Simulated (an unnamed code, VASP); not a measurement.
# BaLiF3 in two plane-wave programs, part 2 of 2

One calculation is typed for both programs; each brings its own data sets. How far apart do they land? The cell is taken from a series of runs on this material, whose earlier steps may have relaxed, scaled, displaced or heated it; both programs get it as it stands.

VASP 6.6.1 and the unnamed code.

So far: The starting structure; the unnamed code: relaxation of cell and atoms, BLYP with D3(BJ); VASP: relaxation of cell and atoms, BLYP with D3(BJ).

## 3. VASP: relaxation of cell and atoms, BLYP with D3(BJ) (continued)

Level of this step: VASP Kohn-Sham DFT of a periodic cell, BLYP with D3(BJ), VASP PAW PBE potentials, recommended; plane waves and PAW (Ba_sv, Li_sv, F) (VASP).

Numbers of over 12 decimals in the logs are rounded to 6 here.

OUTCAR, selected parts (step 3):

```text
 ion  position               nearest neighbor table
   1  0.000  0.000  0.000-   3 2.82   4 2.82   5 2.82   3 2.82   5 2.82   3 2.82   4 2.82   3 2.82
                             4 2.82   5 2.82   5 2.82   4 2.82   2 3.45   2 3.45   2 3.45   2 3.45
   2  0.500  0.500  0.500-   3 1.99   4 1.99   5 1.99   4 1.99   5 1.99   3 1.99   1 3.45   1 3.45
                             1 3.45   1 3.45   1 3.45   1 3.45   1 3.45   1 3.45
   3  0.000  0.500  0.500-   2 1.99   2 1.99   1 2.82   1 2.82   1 2.82   1 2.82
   4  0.500  0.500  0.000-   2 1.99   2 1.99   1 2.82   1 2.82   1 2.82   1 2.82
   5  0.500  0.000  0.500-   2 1.99   2 1.99   1 2.82   1 2.82   1 2.82   1 2.82

----------------------------------------------------------------------------------------

  volume of cell :      63.4535

  direct lattice vectors                    reciprocal lattice vectors
     3.988581640  0.000000000  0.000000000     0.250715691  0.000000000  0.000000000
     0.000000000  3.988581640  0.000000000     0.000000000  0.250715691  0.000000000
     0.000000000  0.000000000  3.988581640     0.000000000  0.000000000  0.250715691

 Following reciprocal coordinates:
            Coordinates               Weight
[...]
11      -1.8870      2.00000
     12      -1.4471      2.00000
     13      -1.4471      2.00000
     14      -1.1398      2.00000
     15      -0.9787      2.00000
     16      -0.4396      2.00000
     17      -0.4396      2.00000
     18       7.5943      0.00000
     19       7.5943      0.00000
     20       8.9897      0.00000
     21       9.8880      0.00000

 k-point    12 :       0.3333    0.1667    0.1667
  band No.  band energies     occupation
      1     -41.6519      2.00000
      2     -23.6902      2.00000
      3     -19.8767      2.00000
      4     -19.6150      2.00000
      5     -19.5099      2.00000
      6      -8.9742      2.00000
      7      -8.8884      2.00000
      8      -8.6536      2.00000
      9      -2.6465      2.00000
     10      -1.9802      2.00000
     11      -1.7414      2.00000
     12      -1.5347      2.00000
     13      -1.4329      2.00000
     14      -1.2889      2.00000
     15      -0.9282      2.00000
     16      -0.6011      2.00000
     17      -0.5440      2.00000
     18       8.1047      0.00000
     19       8.5760      0.00000
     20       9.4714      0.00000
     21       9.8744      0.00000

 k-point    13 :       0.5000    0.1667    0.1667
  band No.  band energies     occupation
      1     -41.6516      2.00000
      2     -23.6585      2.00000
      3     -19.8842      2.00000
      4     -19.6619      2.00000
      5     -19.5049      2.00000
      6      -8.9744      2.00000
      7      -8.8803      2.00000
      8      -8.6919      2.00000
      9      -2.5107      2.00000
     10      -2.0569      2.00000
     11      -2.0291      2.00000
     12      -1.5514      2.00000
     13      -1.3498      2.00000
     14      -0.9556      2.00000
     15      -0.8770      2.00000
     16      -0.8452      2.00000
     17      -0.7335      2.00000
     18       8.4747      0.00000
     19       8.9962      0.00000
     20       9.7320      0.00000
     21       9.7476      0.00000

 k-point    14 :       0.3333    0.3333    0.1667
  band No.  band energies     occupation
      1     -41.6514      2.00000
      2     -23.6396      2.00000
      3     -19.8391      2.00000
      4     -19.6549      2.00000
      5     -19.5667      2.00000
      6      -9.0927      2.00000
      7      -9.0063      2.00000
      8      -8.7126      2.00000
      9      -2.6462      2.00000
     10      -1.9780      2.00000
     11      -1.6872      2.00000
     12      -1.5186      2.00000
     13      -1.3826      2.00000
     14      -1.1842      2.00000
     15      -0.7749      2.00000
     16      -0.7366      2.00000
     17      -0.4739      2.00000
     18       8.5868      0.00000
     19       9.0739      0.00000
     20       9.2901      0.00000
     21       9.7536      0.00000

------------------------ aborting loop because EDIFF is reached ----------------------------------------

 Edisp (eV)   -1.94376

 E8    (eV) :    -1.4461

  FORCE on cell =-STRESS in cart. coord.  units (eV):
  Direction    XX          YY          ZZ          XY          YZ          ZX
  --------------------------------------------------------------------------------------
  augment    65.48852    65.48852    65.48852     0.00000     0.00000     0.00000
  -------------------------------------------------------------------------------------
  Total       0.00937     0.00937     0.00937     0.00000     0.00000     0.00000
  in kB       0.23332     0.23332     0.23332     0.00000     0.00000     0.00000
  external pressure =        0.23 kB  Pullay stress =        0.00 kB

 VOLUME and BASIS-vectors are now :
 -----------------------------------------------------------------------------
  energy-cutoff  :      600.00
  volume of cell :       64.34
      direct lattice vectors                 reciprocal lattice vectors
     4.007106419  0.000000000 -0.000000000     0.249556636 -0.000000000  0.000000000
     0.000000000  4.007106419  0.000000000    -0.000000000  0.249556636 -0.000000000
    -0.000000000  0.000000000  4.007106419     0.000000000 -0.000000000  0.249556636

 POSITION                                       TOTAL-FORCE (eV/Angst)
 -----------------------------------------------------------------------------------
      0.00000      0.00000      0.00000         0.000000      0.000000      0.000000
      2.00355      2.00355      2.00355         0.000000      0.000000      0.000000
      0.00000      2.00355      2.00355        -0.000000      0.000000      0.000000
      2.00355      2.00355      0.00000         0.000000      0.000000      0.000000
      2.00355      0.00000      2.00355         0.000000     -0.000000      0.000000
 -----------------------------------------------------------------------------------
    total drift:                                0.000000     -0.000000     -0.000000

  FREE ENERGIE OF THE ION-ELECTRON SYSTEM (eV)
  ---------------------------------------------------
  free  energy   TOTEN  =       -27.9959304092 eV

  energy  without entropy=      -27.9959304092  energy(sigma->0) =      -27.99593041

 reached required accuracy - stopping structural energy minimisation

[... 6 further parts left out ...]
```

CONTCAR:

```
BaLiF3
   1.00000000000000
     4.0071064189094852    0.0000000000000000   -0.0000000000000000
     0.0000000000000000    4.0071064189094852    0.0000000000000000
    -0.0000000000000000    0.0000000000000000    4.0071064189094852
  Ba              Li              F
     1     1     3
Direct
     0.0000000000000000    0.0000000000000000    0.0000000000000000
     0.5000000000000000    0.5000000000000000    0.5000000000000000
     0.0000000000000000    0.5000000000000000    0.5000000000000000
     0.5000000000000000    0.5000000000000000    0.0000000000000000
     0.5000000000000000    0.0000000000000000    0.5000000000000000
```

## 4. Side by side

Known differences besides the potentials themselves: the cutoff is 420 eV in the unnamed code and 600 eV in VASP; the unnamed code makes its cores anew for this functional, VASP keeps those of its PBE data sets; VASP's log shows a relativistic correction to its local exchange, the unnamed code's none; the unnamed code adds a Pulay correction to the stress that steers its cell, VASP none. Total energies have different zeros and are not compared.

Both answers:

| quantity | unnamed code | VASP | difference |
| --- | --- | --- | --- |
| volume (Å³) | 63.71 | 64.34 | -0.97 % |
| edge a after relaxation, in the typed setting (Å) | 3.994 | 4.007 | -0.33 % |

## 5. What came out

```
difference in volume (relaxation of cell and atoms, BLYP with D3(BJ)) : -0.97 %
```

The difference in volume is -0.97 % (relaxation of cell and atoms, BLYP with D3(BJ)), within the 1.2 % picked in this series as the mark of a large difference, as far as the stopping tolerances let one tell. How closely two codes agree says nothing of how well the functional describes the real material.

Run times and hardware (cell relaxation, BLYP+D3(BJ), BaLiF3, 5 atoms, k-mesh 6×6×6), on shared hosts:

| program | cutoff | hardware | wall time |
| --- | --- | --- | --- |
| VASP | 600 eV | 1 MPI rank of an x86-64 processor (model not recorded) | not given |
| unnamed code | 420 eV | 4 threads of Intel Xeon 6975P-C (Granite Rapids) | 1.6 s |

[Lines on the potential files, build, host, timing and source positions are cut from VASP's logs without a mark.]

[Logs are printed without paths, hosts, clocks, repeated set-up lines and the standing remarks that a program may print on its own settings, such as how far it seeks lower states.]

[Hosts, paths, dates, database ids (printed as entryN), source tags and the programs' standing remarks are cut or masked in the printed files.]

[VASP runs that did not converge can be left out without a line of their own.]
